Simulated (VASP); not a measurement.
# VSe2 (P-3m1) in VASP: single point with PBEsol+U

Aim: the single point of VSe2 with PBEsol+U.

All numbers are computed with VASP 6.6.1; they aren't measurements. Logs are shortened: lines on timing, memory, paths and dates and some standing lists are left out, and cuts for length are marked.

### Step 1. The cell of the first run

It takes space group P-3m1 (No. 164, trigonal). Conventional cell: a = 3.355 Å, b = 3.355 Å, c = 6.134 Å, α = 90.00°, β = 90.00°, γ = 120.00°. V (site symmetry -3m) has 6 Se at 2.47 Å and 6 V at 3.36 Å within 3.4 Å. Within 3.4 Å of Se (site symmetry 3m) lie 3 V at 2.47 Å and 6 Se at 3.36 Å.

### Step 2. Single point, PBEsol+U, collinear spin, zero start

Contents of INCAR:

```
SYSTEM = VSe2
PREC     = Accurate       ! precision mode
ENCUT    = 500            ! plane-wave cutoff, eV
EDIFF    = 1E-6           ! SCF threshold, eV
ISMEAR   = 0              ! smearing method
SIGMA    = 0.05           ! smearing width, eV
LREAL    = .FALSE.        ! projectors in reciprocal space
LASPH    = .TRUE.         ! aspherical terms in the spheres
NELM     = 200            ! most SCF steps
ALGO     = Normal         ! electronic algorithm
ISIF     = 2              ! what is computed and relaxed
LWAVE    = .FALSE.        ! write WAVECAR
LCHARG   = .FALSE.        ! write CHGCAR
ISPIN    = 2              ! spin polarisation
MAGMOM   = 0 0 0          ! initial moments
LORBIT   = 11             ! projections on sites
NUPDOWN  = 0.0            ! fixed moment
LMAXMIX  = 4              ! l up to which the mixer works
LDAU     = .TRUE.         ! DFT+U
LDAUTYPE = 2            
LDAUL    = 2 -1           ! shell
LDAUU    = 4 0            ! U, eV
LDAUJ    = 0 0          
LDAUPRINT= 1            
GGA      = PS             ! functional
NBANDS   = 24             ! bands
GGA_COMPAT= .FALSE.
```

Contents of KPOINTS:

```
Automatic mesh
0
G
  7 7 3
  0 0 0
```

Contents of POSCAR:

```
VSe2
1.0
    3.3550015500      0.0000000000      0.0000000000
   -1.6775007700      2.9055165700      0.0000000000
    0.0000000000      0.0000000000      6.1339990500
V Se
1 2
Direct
    0.0000000000      0.0000000000      0.0000000000
    0.3333333333      0.6666666667      0.2500000000
    0.6666666667      0.3333333333      0.7500000000
```

Potentials or basis: VASP PAW PBE potentials, release 64 (V_sv, Se).

On the command line:

```
$ cat potpaw_PBE.64/V_sv/POTCAR potpaw_PBE.64/Se/POTCAR > POTCAR
$ mpirun -np 1 vasp_std > vasp.out
```

OUTCAR:

```text
SYSTEM = VSe2
   PREC = Accurate
   ENCUT = 500
   EDIFF = 1E-6
   ISMEAR = 0
   LREAL = .FALSE.
   LASPH = .TRUE.
   NELM = 200
   ISIF = 2
   ISPIN = 2
   LORBIT = 11
   NUPDOWN = 0.0
   GGA = PS

 ion  position               nearest neighbor table
   1  0.000  0.000  0.000-   2 2.47   3 2.47   2 2.47   3 2.47   3 2.47   2 2.47
   2  0.333  0.667  0.250-   1 2.47   1 2.47   1 2.47
   3  0.667  0.333  0.750-   1 2.47   1 2.47   1 2.47

  LATTYP: Found a hexagonal cell.
 ALAT       =     3.3550015500
 C/A-ratio  =     1.8283148185

  Lattice vectors:

 A1 = (   3.3550015500,   0.0000000000,   0.0000000000)
 A2 = (  -1.6775007700,   2.9055165700,   0.0000000000)
 A3 = (   0.0000000000,   0.0000000000,   6.1339990500)

Analysis of symmetry for initial positions (statically):
=====================================================================
 Subroutine PRICEL returns:
 Original cell was already a primitive cell.

 Routine SETGRP: Setting up the symmetry group for a
 hexagonal supercell.

 Subroutine GETGRP returns: Found 12 space group operations
 (whereof 12 operations were pure point group operations)
 out of a pool of 24 trial point group operations.

The static configuration has the point symmetry D_3d.

Analysis of symmetry for dynamics (positions and initial velocities):
=====================================================================
 Subroutine PRICEL returns:
 Original cell was already a primitive cell.

 Routine SETGRP: Setting up the symmetry group for a
 hexagonal supercell.

 Subroutine GETGRP returns: Found 12 space group operations
 (whereof 12 operations were pure point group operations)
 out of a pool of 24 trial point group operations.

The dynamic configuration has the point symmetry D_3d.

Analysis of structural, dynamic, and magnetic symmetry:
=====================================================================
 Subroutine PRICEL returns:
 Original cell was already a primitive cell.

 Routine SETGRP: Setting up the symmetry group for a
 hexagonal supercell.

 Subroutine GETGRP returns: Found 12 space group operations
 (whereof 12 operations were pure point group operations)
 out of a pool of 24 trial point group operations.

The overall configuration has the point symmetry D_3d.

 Subroutine INISYM returns: Found 12 space group operations
 (whereof 12 operations are pure point group operations),
 and found     1 'primitive' translations

----------------------------------------------------------------------------------------

                                     Primitive cell

  volume of cell :      59.7943

  direct lattice vectors                    reciprocal lattice vectors
     3.355001550  0.000000000  0.000000000     0.298062455  0.172086438  0.000000000
    -1.677500770  2.905516570  0.000000000     0.000000000  0.344172878  0.000000000
     0.000000000  0.000000000  6.133999050     0.000000000  0.000000000  0.163025783

  length of vectors
     3.355001550  3.355001546  6.133999050     0.344172878  0.344172878  0.163025783

  position of ions in fractional coordinates (direct lattice)
     0.000000000  0.000000000  0.000000000
     0.333333333  0.666666667  0.250000000
     0.666666667  0.333333333  0.750000000

  ion indices of the primitive-cell ions
   primitive index   ion index
                 1           1
                 2           2
                 3           3

----------------------------------------------------------------------------------------

 KPOINTS: Automatic mesh

Automatic generation of k-mesh.
[... 74 lines left out ...]
   EMIN   =  10.00;   EMAX   =-10.00  energy-range for DOS
   EFERMI =   0.00;   METHOD = LEGACY
   ISMEAR =     0;   SIGMA  =   0.05  broadening in eV -4-tet -1-fermi 0-gaus
   EFERMI_NEDOS =   21; number of points for ismear=-14 and -15
   IALGO  =     38    algorithm
   IMIX   =      4    mixing-type and parameters
     AMIX     =   0.40;   BMIX     =  1.00
     AMIX_MAG =   1.60;   BMIX_MAG =  1.00
  volume/ion in A,a.u.               =      19.93       134.50
  Fermi-wavevector in a.u.,A,eV,Ry     =   1.224151  2.313309 20.388944  1.498545
  Thomas-Fermi vector in A             =   2.359236
   LORBIT       =     11    0 simple, 1 ext, 2 COOP (PROOUT), +10 PAW based schemes
 LDA+U is selected, type is set to LDAUTYPE =  2
   angular momentum for each species LDAUL =     2   -1
   U (eV)           for each species LDAUU =   4.0  0.0
   J (eV)           for each species LDAUJ =   0.0  0.0
   GGA     = PS    functional components
   LHFCALC =     F    Hartree Fock is set to
   AEXX    =    0.0000 exact exchange contribution
   IVDW    =     0    specifies the selected vdW correction
   LEPSILON=     F    determine dielectric tensor
   LRPA    =     F    only Hartree local field effects (RPA)
 spin polarized calculation
 Gauss-broadening in eV      SIGMA  =   0.05
  energy-cutoff  :      500.00
  volume of cell :       59.79
 maximum number of plane-waves:      1531
   NGX = 13   NGY = 13   NGZ = 23

 number of electron      25.0000002 magnetization      -0.0000000

atom =   1  type =  1  l = 2

 onsite density matrix

spin component  1

  0.2508  0.0000 -0.0000 -0.0141  0.0000
  0.0000  0.3929  0.0000  0.0000 -0.0141
 -0.0000  0.0000  0.1970  0.0000 -0.0000
 -0.0141  0.0000  0.0000  0.3929 -0.0000
  0.0000 -0.0141 -0.0000 -0.0000  0.2508

spin component  2

  0.2508  0.0000 -0.0000 -0.0141  0.0000
  0.0000  0.3929  0.0000  0.0000 -0.0141
 -0.0000  0.0000  0.1971  0.0000 -0.0000
 -0.0141  0.0000  0.0000  0.3929 -0.0000
  0.0000 -0.0141 -0.0000 -0.0000  0.2508

 occupancies and eigenvectors

  o =  0.1970  v = -0.0000 -0.0000 -1.0000 -0.0000 -0.0000  0.0000  0.0000  0.0000  0.0000  0.0000      0.0000  0.0000  0.0000  0.0000  0.0000  0.0000  0.0000  0.0000  0.0000  0.0000
  o =  0.1971  v =  0.0000  0.0000  0.0000  0.0000  0.0000 -0.0000 -0.0000 -1.0000 -0.0000 -0.0000      0.0000  0.0000  0.0000  0.0000  0.0000  0.0000  0.0000  0.0000  0.0000  0.0000
  o =  0.2494  v =  0.0000  0.0000  0.0000  0.0000  0.0000  0.5554 -0.0810 -0.0000  0.0545 -0.8258      0.0000  0.0000  0.0000  0.0000  0.0000  0.0000  0.0000  0.0000  0.0000  0.0000
  o =  0.2494  v =  0.0000  0.0000  0.0000  0.0000  0.0000 -0.8258 -0.0545  0.0000 -0.0810 -0.5554      0.0000  0.0000  0.0000  0.0000  0.0000  0.0000  0.0000  0.0000  0.0000  0.0000
  o =  0.2495  v =  0.5554 -0.0810 -0.0000  0.0544 -0.8259  0.0000  0.0000  0.0000  0.0000  0.0000      0.0000  0.0000  0.0000  0.0000  0.0000  0.0000  0.0000  0.0000  0.0000  0.0000
  o =  0.2495  v = -0.8259 -0.0544  0.0000 -0.0810 -0.5554  0.0000  0.0000  0.0000  0.0000  0.0000      0.0000  0.0000  0.0000  0.0000  0.0000  0.0000  0.0000  0.0000  0.0000  0.0000
  o =  0.3943  v =  0.0000  0.0000  0.0000  0.0000  0.0000 -0.0545 -0.8258  0.0000  0.5554  0.0810      0.0000  0.0000  0.0000  0.0000  0.0000  0.0000  0.0000  0.0000  0.0000  0.0000
  o =  0.3943  v =  0.0000  0.0000  0.0000  0.0000  0.0000 -0.0810  0.5554  0.0000  0.8258 -0.0545      0.0000  0.0000  0.0000  0.0000  0.0000  0.0000  0.0000  0.0000  0.0000  0.0000
  o =  0.3943  v = -0.0544 -0.8258  0.0000  0.5554  0.0810  0.0000  0.0000  0.0000  0.0000  0.0000      0.0000  0.0000  0.0000  0.0000  0.0000  0.0000  0.0000  0.0000  0.0000  0.0000
  o =  0.3943  v = -0.0810  0.5554  0.0000  0.8258 -0.0544  0.0000  0.0000  0.0000  0.0000  0.0000      0.0000  0.0000  0.0000  0.0000  0.0000  0.0000  0.0000  0.0000  0.0000  0.0000

 number of electron      25.0000002 magnetization       0.0000000

 Free energy of the ion-electron system (eV)
  ---------------------------------------------------
  ext. energy  EPLUGINS =         0.00000000
  ---------------------------------------------------
  free energy    TOTEN  =       -15.32798399 eV

  energy without entropy =      -15.32177760  energy(sigma->0) =      -15.32488080

 E-fermi :   5.6023     XC(G=0): -10.5471

 val. band max:        5.5965957809   @ k =   0.1429   0.1429   0.0000
 cond. band min:       5.6929884154   @ k =   0.0000   0.0000   0.0000
 fundamental gap:      0.0963926345
 Fermi energy:         5.6022895352

 spin component 1

 k-point     1 :       0.0000    0.0000    0.0000
  band No.  band energies     occupation
      1     -59.7721      1.00000
      2     -33.7321      1.00000
      3     -33.7321      1.00000
      4     -33.5957      1.00000
      5      -9.2930      1.00000
      6      -7.8353      1.00000
[... 529 lines left out ...]
     23      16.8016      0.00000
     24      17.6965      0.00000
 Fermi energy:         5.6023203332

 spin component 2

 k-point     1 :       0.0000    0.0000    0.0000
  band No.  band energies     occupation
      1     -59.7721      1.00000
      2     -33.7320      1.00000
      3     -33.7320      1.00000
      4     -33.5957      1.00000
      5      -9.2930      1.00000
      6      -7.8353      1.00000
[... 529 lines left out ...]
     23      16.8016      0.00000
     24      17.6965      0.00000

------------------------ aborting loop because EDIFF is reached ----------------------------------------

  FORCE on cell =-STRESS in cart. coord.  units (eV):
  Direction    XX          YY          ZZ          XY          YZ          ZX
  --------------------------------------------------------------------------------------
  -------------------------------------------------------------------------------------
  Total       -0.0802098     -0.0802098      0.9053896     -0.0000000      0.0000000     -0.0000000
  in kB       -2.1492074     -2.1492074     24.2597480     -0.0000000      0.0000000     -0.0000000
  external PRESSURE =       6.6537777 kB  Pullay stress =       0.0000000 kB

 VOLUME and BASIS-vectors are now :
 -----------------------------------------------------------------------------
  energy-cutoff  :      500.00
  volume of cell :       59.79
      direct lattice vectors                 reciprocal lattice vectors
     3.355001550  0.000000000  0.000000000     0.298062455  0.172086438  0.000000000
    -1.677500770  2.905516570  0.000000000     0.000000000  0.344172878  0.000000000
     0.000000000  0.000000000  6.133999050     0.000000000  0.000000000  0.163025783

 POSITION                                       TOTAL-FORCE (eV/Angst)
 -----------------------------------------------------------------------------------
      0.00000      0.00000      0.00000        -0.000000      0.000000      0.000000
      0.00000      1.93701      1.53350         0.000000      0.000000      0.312468
      1.67750      0.96851      4.60050        -0.000000      0.000000     -0.312468
 -----------------------------------------------------------------------------------
    total drift:                               -0.000000      0.000000      0.000000

  FREE ENERGIE OF THE ION-ELECTRON SYSTEM (eV)
  ---------------------------------------------------
  free  energy   TOTEN  =       -15.3279839884 eV

  energy  without entropy=      -15.3217776050  energy(sigma->0) =      -15.32488080

 total charge

# of ion       s       p       d       tot
------------------------------------------
    1        2.260   6.236   2.941  11.437
    2        1.481   2.325   0.055   3.861
    3        1.481   2.325   0.055   3.861
--------------------------------------------------
tot          5.222  10.887   3.050  19.159

 magnetization (x)

# of ion       s       p       d       tot
------------------------------------------
    1        0.000  -0.000   0.000   0.000
    2        0.000  -0.000  -0.000  -0.000
    3        0.000  -0.000  -0.000  -0.000
--------------------------------------------------
tot          0.000  -0.000   0.000   0.000
```

Run time: 53 s. Hardware: 1 thread of Intel Xeon 8481C, shared host; peak memory 0.21 GiB.

Results:

```
Free energy                                           : -15.3280 eV
Pressure                                              : 0.7 GPa
Largest force                                         : 0.312 eV/Å
Net moment                                            : 0.00 μB per cell
Valence electrons inside the program's atomic spheres : V 11.44; Se 3.86
```

Forces in eV/Å, atoms in the order of the input:
```
V    0.000  0.000  0.000
Se   0.000  0.000  0.312
Se   0.000  0.000 -0.312
```

Eigenvalues of the final occupation matrices:
```
    site  spin  trace               eigenvalues
site 1 d     1   1.48  0.20 0.25 0.25 0.39 0.39
site 1 d     2   1.48  0.20 0.25 0.25 0.39 0.39
```

Caveat: the PAW data sets were made with another functional, which shifts forces and pressure a little; this functional lacks dispersion, which binds layers or chains, so the pressure and a relaxed spacing across them are unreliable; the total moment is fixed, so each spin has its own Fermi level.
